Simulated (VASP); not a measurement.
# RbCaH3 (R-3m) in VASP: notebook, part 2 of 2

VASP 6.6.1. Earlier steps stand in the parts before.

## Step 3: Single point, r2SCAN

Contents of POSCAR:

```
RbCaH3
1.0
    4.5601127858     -0.2400059361     -0.2400059361
   -0.2400059361      4.5601127858     -0.2400059361
   -0.2400059361     -0.2400059361      4.5601127858
Rb Ca H
1 1 3
Direct
    0.0000000000      0.0000000000      0.0000000000
    0.5000000000      0.5000000000      0.5000000000
    0.0000000000      0.5000000000      0.5000000000
    0.5000000000      0.0000000000      0.5000000000
    0.5000000000      0.5000000000      0.0000000000
```

Contents of INCAR.step1:

```
SYSTEM = RbCaH3
PREC = Accurate
ENCUT = 520
ISMEAR = 0
SIGMA = 0.05
LREAL = .FALSE.
LASPH = .TRUE.
NELM = 80
NBANDS = 19
GGA = PE
ALGO = Normal
EDIFF = 1E-4
LWAVE = .TRUE.
LCHARG = .FALSE.
```

Contents of INCAR.step2:

```
SYSTEM = RbCaH3
PREC = Accurate
ENCUT = 520
EDIFF = 1E-7
ISMEAR = 0
SIGMA = 0.05
LREAL = .FALSE.
LASPH = .TRUE.
NELM = 80
ALGO = Normal
ISIF = 2
LWAVE = .FALSE.
LCHARG = .TRUE.
METAGGA = R2SCAN
LMIXTAU = .TRUE.
LELF = .TRUE.
LVHAR = .TRUE.
NBANDS = 19
ISTART = 1
```

Contents of KPOINTS:

```
regular mesh
0
G
  6 6 6
  0 0 0
```

Potentials or basis: VASP PAW PBE potentials, release 64 (Rb_sv, Ca_sv, H).

The run is started by

```
cat potpaw_PBE.64/Rb_sv/POTCAR potpaw_PBE.64/Ca_sv/POTCAR potpaw_PBE.64/H/POTCAR > POTCAR
cp INCAR.step1 INCAR
mpirun -np 1 vasp_std > vasp.out
cp INCAR.step2 INCAR
mpirun -np 1 vasp_std > vasp.out
```

OUTCAR:

```text
SYSTEM = RbCaH3
   PREC = Accurate
   ENCUT = 520
   EDIFF = 1E-7
   ISMEAR = 0
   LREAL = .FALSE.
   LASPH = .TRUE.
   NELM = 80
   ISIF = 2
   METAGGA = R2SCAN
   ISTART = 1

 ion  position               nearest neighbor table
   1  0.000  0.000  0.000-   3 3.06   4 3.06   5 3.06   3 3.06   4 3.06   5 3.06   2 3.53   2 3.53
                             2 4.09   2 4.09   2 4.09   2 4.09   2 4.09   2 4.09
   2  0.500  0.500  0.500-   1 3.53   1 3.53   1 4.09   1 4.09   1 4.09   1 4.09   1 4.09   1 4.09

   3  0.000  0.500  0.500-   1 3.06   1 3.06
   4  0.500  0.000  0.500-   1 3.06   1 3.06
   5  0.500  0.500  0.000-   1 3.06   1 3.06

  LATTYP: Found a trigonal (rhomboedric) cell.
 ALAT       =     4.5727272298
 COS(alpha) =    -0.1019283747

  Lattice vectors:

 A1 = (   4.5601127858,  -0.2400059361,  -0.2400059361)
 A2 = (  -0.2400059361,   4.5601127858,  -0.2400059361)
 A3 = (  -0.2400059361,  -0.2400059361,   4.5601127858)

Analysis of symmetry for initial positions (statically):
=====================================================================
 Subroutine PRICEL returns:
 Original cell was already a primitive cell.

 Routine SETGRP: Setting up the symmetry group for a
 trigonal (rhombohedral) supercell.

 Subroutine GETGRP returns: Found 12 space group operations
 (whereof 12 operations were pure point group operations)
 out of a pool of 12 trial point group operations.

The static configuration has the point symmetry D_3d.

Analysis of symmetry for dynamics (positions and initial velocities):
=====================================================================
 Subroutine PRICEL returns:
 Original cell was already a primitive cell.

 Routine SETGRP: Setting up the symmetry group for a
 trigonal (rhombohedral) supercell.

 Subroutine GETGRP returns: Found 12 space group operations
 (whereof 12 operations were pure point group operations)
 out of a pool of 12 trial point group operations.

The dynamic configuration has the point symmetry D_3d.

 Subroutine INISYM returns: Found 12 space group operations
 (whereof 12 operations are pure point group operations),
 and found     1 'primitive' translations

----------------------------------------------------------------------------------------

                                     Primitive cell

  volume of cell :      94.0102

  direct lattice vectors                    reciprocal lattice vectors
     4.560112786 -0.240005936 -0.240005936     0.220582779  0.012254599  0.012254599
    -0.240005936  4.560112786 -0.240005936     0.012254599  0.220582779  0.012254599
    -0.240005936 -0.240005936  4.560112786     0.012254599  0.012254599  0.220582779

  length of vectors
     4.572727230  4.572727230  4.572727230     0.221262543  0.221262543  0.221262543

  position of ions in fractional coordinates (direct lattice)
     0.000000000  0.000000000  0.000000000
     0.500000000  0.500000000  0.500000000
     0.000000000  0.500000000  0.500000000
     0.500000000  0.000000000  0.500000000
     0.500000000  0.500000000  0.000000000

  ion indices of the primitive-cell ions
   primitive index   ion index
                 1           1
                 2           2
                 3           3
                 4           4
[... 21 lines left out ...]
     0.000000000  0.000000000  0.000000000

 Subroutine IBZKPT returns following result:
 ===========================================

 Found     32 irreducible k-points:

 Following reciprocal coordinates:
            Coordinates               Weight
  0.000000  0.000000  0.000000      1.000000
  0.166667  0.000000  0.000000      6.000000
  0.333333  0.000000 -0.000000      6.000000
  0.500000 -0.000000  0.000000      3.000000
  0.166667  0.166667  0.000000      6.000000
  0.333333  0.166667  0.000000     12.000000
[... 16 lines left out ...]
  0.500000  0.500000  0.166667      6.000000
 -0.333333  0.500000  0.166667     12.000000
 [... further k-points ...]
   k-points           NKPTS =     32   k-points in BZ     NKDIM =     32   number of bands    NBANDS=     19
   number of dos      NEDOS =    301   number of ions     NIONS =      5
   total plane-waves  NPLWV =  46656
   dimension x,y,z NGX =    36 NGY =   36 NGZ =   36
   dimension x,y,z NGXF=    72 NGYF=   72 NGZF=   72
   ions per type =               1   1   3
   NGX,Y,Z   is equivalent  to a cutoff of  13.09, 13.09, 13.09 a.u.
   NGXF,Y,Z  is equivalent  to a cutoff of  26.18, 26.18, 26.18 a.u.
 SYSTEM =  RbCaH3
   PREC   = accura    normal or accurate (medium, high low for compatibility)
   ISTART =      1    job   : 0-new  1-cont  2-samecut
   ICHARG =      0    charge: 1-file 2-atom 10-const
   ISPIN  =      1    spin polarized calculation?
   LNONCOLLINEAR =      F non collinear calculations
   LSORBIT =      F    spin-orbit coupling
   LASPH  =      T    aspherical Exc in radial PAW
   ENCUT  =  520.0 eV  38.22 Ry    6.18 a.u.   8.50  8.50  8.50*2*pi/ulx,y,z
   NELM   =     80;   NELMIN=  2; NELMDL=  0     # of ELM steps
   EDIFF  = 0.1E-06   stopping-criterion for ELM
   LREAL  =      F    real-space projection
   EDIFFG = 0.1E-05   stopping-criterion for IOM
   NSW    =      0    number of steps for IOM
   IBRION =     -1    ionic relax: 0-MD 1-quasi-New 2-CG
   NFREE  =      0    steps in history (QN), initial steepest desc. (CG)
   ISIF   =      2    stress and relaxation
   ISYM   =      2    0-nonsym 1-usesym 2-fastsym
   POTIM  = 0.5000    time-step for ionic-motion
   TEBEG  =    0.0;   TEEND  =   0.0 temperature during run
   PSTRESS=    0.0 pullay stress
   NELECT =      22.0000    total number of electrons
   NUPDOWN=      -1.0000    fix difference up-down
   EMIN   =  10.00;   EMAX   =-10.00  energy-range for DOS
   EFERMI =   0.00;   METHOD = LEGACY
   ISMEAR =     0;   SIGMA  =   0.05  broadening in eV -4-tet -1-fermi 0-gaus
   EFERMI_NEDOS =   21; number of points for ismear=-14 and -15
   IALGO  =     38    algorithm
   IMIX   =      4    mixing-type and parameters
     AMIX     =   0.40;   BMIX     =  1.00
     AMIX_MAG =   1.60;   BMIX_MAG =  1.00
  volume/ion in A,a.u.               =      18.80       126.88
  Fermi-wavevector in a.u.,A,eV,Ry     =   1.008844  1.906439 13.847556  1.017767
  Thomas-Fermi vector in A             =   2.141736
   LORBIT       =      0    0 simple, 1 ext, 2 COOP (PROOUT), +10 PAW based schemes
   METAGGA = R2SCAN    functional components
   LHFCALC =     F    Hartree Fock is set to
   AEXX    =    0.0000 exact exchange contribution
   IVDW    =     0    specifies the selected vdW correction
   LEPSILON=     F    determine dielectric tensor
   LRPA    =     F    only Hartree local field effects (RPA)
 non-spin polarized calculation
 Gauss-broadening in eV      SIGMA  =   0.05
  energy-cutoff  :      520.00
  volume of cell :       94.01
 maximum number of plane-waves:      2558
 NGX is ok and might be reduce to    36
   NGX = 17   NGY = 17   NGZ = 17

 number of electron      21.9999999 magnetization

 Free energy of the ion-electron system (eV)
  ---------------------------------------------------
  ext. energy  EPLUGINS =         0.00000000
  ---------------------------------------------------
  free energy    TOTEN  =       -33.58413057 eV

  energy without entropy =      -33.58413057  energy(sigma->0) =      -33.58413057

 E-fermi :  -0.8672     XC(G=0):  -8.0983

 val. band max:       -1.2040483053   @ k =   0.5000   0.5000   0.5000
 cond. band min:       2.2045229341   @ k =   0.5000   0.5000   0.0000
 fundamental gap:      3.4085712394
 Fermi energy:        -0.8671849737

 k-point     1 :       0.0000    0.0000    0.0000
  band No.  band energies     occupation
      1     -41.6148      2.00000
      2     -27.7473      2.00000
      3     -21.8399      2.00000
      4     -21.7001      2.00000
      5     -21.7001      2.00000
      6     -11.3401      2.00000
[... 505 lines left out ...]
      6     -11.4344      2.00000
[... 11 lines left out ...]
     18       7.5264      0.00000
     19       7.5510      0.00000

 [... further k-points ...]
[... 5 lines left out ...]
  --------------------------------------------------------------------------------------
  -------------------------------------------------------------------------------------
  Total       -0.2601345     -0.2601345     -0.2601345      1.2702906      1.2702906      1.2702906
  in kB       -4.4333674     -4.4333674     -4.4333674     21.6490489     21.6490489     21.6490489
  external PRESSURE =      -4.4333674 kB  Pullay stress =       0.0000000 kB

 VOLUME and BASIS-vectors are now :
 -----------------------------------------------------------------------------
  energy-cutoff  :      520.00
  volume of cell :       94.01
      direct lattice vectors                 reciprocal lattice vectors
     4.560112786 -0.240005936 -0.240005936     0.220582779  0.012254599  0.012254599
    -0.240005936  4.560112786 -0.240005936     0.012254599  0.220582779  0.012254599
    -0.240005936 -0.240005936  4.560112786     0.012254599  0.012254599  0.220582779

 POSITION                                       TOTAL-FORCE (eV/Angst)
 -----------------------------------------------------------------------------------
      0.00000      0.00000      0.00000        -0.000000     -0.000000     -0.000000
      2.04005      2.04005      2.04005         0.000000      0.000000      0.000000
     -0.24001      2.16005      2.16005        -0.000000     -0.000000     -0.000000
      2.16005     -0.24001      2.16005        -0.000000     -0.000000      0.000000
      2.16005      2.16005     -0.24001        -0.000000      0.000000      0.000000
 -----------------------------------------------------------------------------------
    total drift:                               -0.000000      0.000000      0.000000

  FREE ENERGIE OF THE ION-ELECTRON SYSTEM (eV)
  ---------------------------------------------------
  free  energy   TOTEN  =       -33.5841305739 eV

  energy  without entropy=      -33.5841305739  energy(sigma->0) =      -33.58413057
```

Wall time 4.4 min (1 thread of AMD EPYC 7R13, shared host); peak memory 0.25 GiB.

Results:

```yaml
Free_energy: -33.5841 eV
Pressure: -0.4 GPa
Band_gap_on_the_k_mesh: 3.41 eV (least direct gap 3.47 eV)
```

Stress tensor (GPa, compression positive):
```
-0.44  2.16  2.16
 2.16 -0.44  2.16
 2.16  2.16 -0.44
```

Levels at points of the mesh, in eV from the valence-band top:
| k point | band 8 | band 9 | band 10 | band 11 | band 12 | band 13 | band 14 | band 15 |
| --- | --- | --- | --- | --- | --- | --- | --- | --- |
| (0.00, 0.00, 0.00) | -10.02 | -3.01 | -0.64 | -0.64 | 5.88 | 6.33 | 6.33 | 7.68 |
| (0.50, 0.00, 0.00) | -10.01 | -1.78 | -0.96 | -0.41 | 5.92 | 5.95 | 5.96 | 6.49 |
| (0.50, 0.50, 0.00) | -10.03 | -1.42 | -0.58 | -0.06 | 3.41 | 5.09 | 5.31 | 6.21 |
| (0.50, 0.50, 0.50) | -10.14 | -0.77 | -0.77 | 0.00 | 4.44 | 4.44 | 5.14 | 6.19 |

Caveat: the PAW data sets were made with another functional, which shifts forces and pressure a little. A k mesh can miss the band edges.

## Step 4: Single point, r2SCAN

POSCAR: that of step 3 with these lines changed.

```diff
@@ -2,5 +2,5 @@
 1.0
-    4.5601127858     -0.2400059361     -0.2400059361
-   -0.2400059361      4.5601127858     -0.2400059361
-   -0.2400059361     -0.2400059361      4.5601127858
+    4.5641502115      0.2852593882      0.2852593882
+    0.2852593882      4.5641502115      0.2852593882
+    0.2852593882      0.2852593882      4.5641502115
 Rb Ca H
```

Contents of INCAR.step1:

```
SYSTEM = RbCaH3
PREC     = Accurate       ! precision mode
ENCUT    = 520            ! plane-wave cutoff, eV
ISMEAR   = 0              ! smearing method
SIGMA    = 0.05           ! smearing width, eV
LREAL    = .FALSE.        ! projectors in reciprocal space
LASPH    = .TRUE.         ! aspherical terms in the spheres
NELM     = 60             ! most SCF steps
NBANDS   = 19             ! bands
GGA      = PE             ! functional
ALGO     = Normal         ! electronic algorithm
EDIFF    = 1E-4           ! SCF threshold, eV
LWAVE    = .TRUE.         ! write WAVECAR
LCHARG   = .FALSE.        ! write CHGCAR
```

Contents of INCAR.step2:

```
SYSTEM = RbCaH3
PREC     = Accurate       ! precision mode
ENCUT    = 520            ! plane-wave cutoff, eV
EDIFF    = 1E-6           ! SCF threshold, eV
ISMEAR   = 0              ! smearing method
SIGMA    = 0.05           ! smearing width, eV
LREAL    = .FALSE.        ! projectors in reciprocal space
LASPH    = .TRUE.         ! aspherical terms in the spheres
NELM     = 60             ! most SCF steps
ALGO     = Normal         ! electronic algorithm
ISIF     = 2              ! what is computed and relaxed
LWAVE    = .FALSE.        ! write WAVECAR
LCHARG   = .FALSE.        ! write CHGCAR
METAGGA  = R2SCAN         ! meta-GGA
LMIXTAU  = .TRUE.       
NBANDS   = 19             ! bands
ISTART   = 1
```

Contents of KPOINTS:

```
Automatic mesh
0
G
  6 6 6
  0 0 0
```

The run is started by

```
cat potpaw_PBE.64/Rb_sv/POTCAR potpaw_PBE.64/Ca_sv/POTCAR potpaw_PBE.64/H/POTCAR > POTCAR
cp INCAR.step1 INCAR
mpirun -np 1 vasp_std > vasp.out
cp INCAR.step2 INCAR
mpirun -np 1 vasp_std > vasp.out
```

Wall time 3.9 min (1 thread of AMD EPYC 7R13, shared host); peak memory 0.25 GiB.

Results (log left out):

- Free energy: -33.5488 eV
- Pressure: -0.4 GPa
- Band gap on the k mesh: 3.40 eV

Stress tensor (GPa, compression positive):
```
-0.40 -2.20 -2.20
-2.20 -0.40 -2.20
-2.20 -2.20 -0.40
```

Levels at points of the mesh, in eV from the valence-band top:
```
           k point  band 7  band 8  band 9  band 10  band 11  band 12  band 13  band 14  band 15  band 16
(0.00, 0.00, 0.00)  -10.01  -10.01   -2.99    -0.60    -0.60     5.91     5.91     6.60     7.61     8.01
(0.50, 0.00, 0.00)  -10.00  -10.00   -1.74    -0.94    -0.35     5.87     5.93     5.98     6.51     6.53
(0.50, 0.50, 0.00)  -10.12   -9.99   -1.40    -0.56     0.00     3.40     5.11     5.32     6.31     6.60
(0.50, 0.50, 0.50)  -10.10  -10.10   -1.05    -0.21    -0.21     4.16     4.93     4.93     6.18     6.63
```

Caveat: the PAW data sets were made with another functional, which shifts forces and pressure a little. A k mesh can miss the band edges.

## Step 5: Single point, r2SCAN

POSCAR: that of step 4 with these lines changed.

```diff
@@ -2,5 +2,5 @@
 1.0
-    4.5641502115      0.2852593882      0.2852593882
-    0.2852593882      4.5641502115      0.2852593882
-    0.2852593882      0.2852593882      4.5641502115
+    4.6988233304      0.8889665760      0.8889665760
+    0.8889665760      4.6988233304      0.8889665760
+    0.8889665760      0.8889665760      4.6988233304
 Rb Ca H
```

Contents of INCAR.step1:

```
SYSTEM = RbCaH3
  ALGO = Normal
  EDIFF = 1E-4
  ENCUT = 520
  GGA = PE
  ISMEAR = 0
  LASPH = .True.
  LCHARG = .False.
  LREAL = .False.
  LWAVE = .True.
  NBANDS = 19
  NELM = 80
  PREC = Accurate
  SIGMA = 0.05
```

Contents of INCAR.step2:

```
SYSTEM = RbCaH3
  ALGO = Normal
  EDIFF = 1E-7
  ENCUT = 520
  ISIF = 2
  ISMEAR = 0
  ISTART = 1
  LASPH = .True.
  LCHARG = .True.
  LELF = .True.
  LMIXTAU = .True.
  LREAL = .False.
  LVHAR = .True.
  LWAVE = .False.
  METAGGA = R2SCAN
  NBANDS = 19
  NELM = 80
  PREC = Accurate
  SIGMA = 0.05
```

Contents of KPOINTS:

```
k-points
0
Gamma
  6 6 6
  0 0 0
```

The run is started by

```
cat potpaw_PBE.64/Rb_sv/POTCAR potpaw_PBE.64/Ca_sv/POTCAR potpaw_PBE.64/H/POTCAR > POTCAR
cp INCAR.step1 INCAR
mpirun -np 1 vasp_std > vasp.out
cp INCAR.step2 INCAR
mpirun -np 1 vasp_std > vasp.out
```

Wall time 4.8 min (1 thread of AMD EPYC 7R13, shared host); peak memory 0.25 GiB.

The run converged. Its results:

```yaml
Free_energy: -31.7872 eV
Pressure: 0.5 GPa
Band_gap_on_the_k_mesh: 1.85 eV
```

Stress tensor (GPa, compression positive):
```
 0.49 -6.65 -6.65
-6.65  0.49 -6.65
-6.65 -6.65  0.49
```

Levels at points of the mesh, in eV from the valence-band top:
```
           k point  band 8  band 9  band 10  band 11  band 12  band 13  band 14  band 15
(0.00, 0.00, 0.00)  -10.83   -3.97    -1.02    -1.02     3.09     3.56     3.56     6.77
(0.50, 0.00, 0.00)  -10.87   -2.32    -1.80    -0.52     3.82     4.22     4.33     4.50
(0.50, 0.50, 0.00)  -10.91   -2.16    -1.56     0.00     1.85     3.61     4.03     4.72
(0.50, 0.50, 0.50)  -10.88   -2.81    -0.46    -0.46     1.91     3.90     3.90     4.70
```

Caveat: the PAW data sets were made with another functional, which shifts forces and pressure a little. A k mesh can miss the band edges.

## Step 6: The runs side by side

| cell | gap on the mesh (eV) | pressure (GPa) |
| --- | --- | --- |
| a = 4.782 Å, angles 105.7°, 5 atoms | 2.15 | 0.5 |
| a = 4.573 Å, angles 95.9°, 5 atoms | 3.41 | -0.4 |
| a = 4.582 Å, angles 82.7°, 5 atoms | 3.40 | -0.4 |
| a = 4.864 Å, angles 67.3°, 5 atoms | 1.85 | 0.5 |

Alike in all rows: task single point; level r2SCAN; potentials or basis VASP PAW PBE potentials, release 64 (Rb_sv, Ca_sv, H); no spin polarisation; k mesh 6 × 6 × 6; cutoff (eV) 520; smearing gaussian 0.05 eV.

Caveats: the PAW data sets were made with another functional, which shifts forces and pressure a little.

Total energies depend on the potentials used, so only differences within one code and one set of settings carry meaning.
